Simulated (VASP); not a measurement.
# ScF3 in VASP 6.6.1, single-point calculation

INCAR

```
IBRION = -1
LASPH = .TRUE.
NBANDS = 20
ENCUT = 600
NSW = 0
SIGMA = 0.2
LWAVE = .FALSE.
ISMEAR = 0
EDIFF = 1E-7
GGA = PE
LCHARG = .FALSE.
NELM = 120
LREAL = .FALSE.
PREC = Accurate
ISIF = 2
```

KPOINTS

```
KPOINTS created by Atomic Simulation Environment
0
Gamma
6 6 6
0 0 0
```

POSCAR

```
Sc F
 1.0000000000000000
     4.0297560032966935   -0.0000000000000000   -0.0000000000000000
    -0.0000000000000000    4.0297560032966935   -0.0000000000000000
    -0.0000000000000000   -0.0000000000000000    4.0297560032966935
 Sc  F
   1   3
Cartesian
 -0.0000000000000000 -0.0000000000000000 -0.0000000000000000
  2.0148780016483467 -0.0000000000000000 -0.0000000000000000
 -0.0000000000000000  2.0148780016483467 -0.0000000000000000
 -0.0000000000000000 -0.0000000000000000  2.0148780016483467
```

The recommended PBE PAW datasets give the neutral cell 32 valence electrons.

Command

```
mpirun -np 1 vasp_std
```

Question: Predict the outcome of this run.

Answer: It converged. Results: gap between bands v and c on the k mesh 6.25 eV; least direct gap on the k mesh 6.77 eV; pressure 2.7 GPa. Band v is the last that the valence electrons fill when counted band by band, and c is the next.

OSZICAR

```
N       E                     dE             d eps       ncg     rms          rms(c)
DAV:   1     0.488217165360E+03    0.48822E+03   -0.17092E+04   800   0.181E+03
DAV:   2     0.261839995692E+02   -0.46203E+03   -0.45012E+03  1048   0.524E+02
DAV:   3    -0.304832561838E+02   -0.56667E+02   -0.55454E+02  1144   0.199E+02
DAV:   4    -0.321898906192E+02   -0.17066E+01   -0.17027E+01  1100   0.354E+01
DAV:   5    -0.322391676712E+02   -0.49277E-01   -0.49256E-01  1008   0.585E+00    0.161E+01
DAV:   6    -0.275539089184E+02    0.46853E+01   -0.18634E+01  1200   0.563E+01    0.687E+00
DAV:   7    -0.275643421028E+02   -0.10433E-01   -0.14982E+00  1092   0.994E+00    0.402E+00
DAV:   8    -0.275530555433E+02    0.11287E-01   -0.48839E-01  1008   0.626E+00    0.105E+00
DAV:   9    -0.275341995207E+02    0.18856E-01   -0.13346E-01  1200   0.344E+00    0.272E-01
DAV:  10    -0.275372373516E+02   -0.30378E-02   -0.29448E-02  1208   0.265E+00    0.390E-01
DAV:  11    -0.275346050220E+02    0.26323E-02   -0.16088E-02  1228   0.176E+00    0.105E-01
DAV:  12    -0.275345122508E+02    0.92771E-04   -0.65399E-04  1208   0.385E-01    0.187E-02
DAV:  13    -0.275345096249E+02    0.26260E-05   -0.74370E-05  1236   0.868E-02    0.887E-03
DAV:  14    -0.275345087337E+02    0.89122E-06   -0.61911E-06  1216   0.311E-02    0.364E-03
DAV:  15    -0.275345090231E+02   -0.28947E-06   -0.22678E-07   904   0.787E-03    0.463E-04
DAV:  16    -0.275345090092E+02    0.13894E-07   -0.51298E-08   564   0.357E-03
   1 F= -.27534509E+02 E0= -.27534509E+02  d E =-.381337E-12
```

Standard output (part)

```
POSCAR found type information on POSCAR ScF
 POSCAR found :  2 types and       4 ions
 LDA part: xc-table for (Slater+PW92), standard interpolation
 POSCAR, INCAR and KPOINTS ok, starting setup
 WAVECAR not read
 entering main loop
```

On sound settings PBE gives a gap of 6.25 eV on its mesh and a pressure of 2.9 GPa for the intended cell.

Run time: the VASP run behind this (4 atoms in its input) took 22 s of wall time on one MPI rank of Intel Xeon Platinum 8488C. The host was shared with other jobs, which can slow a run.
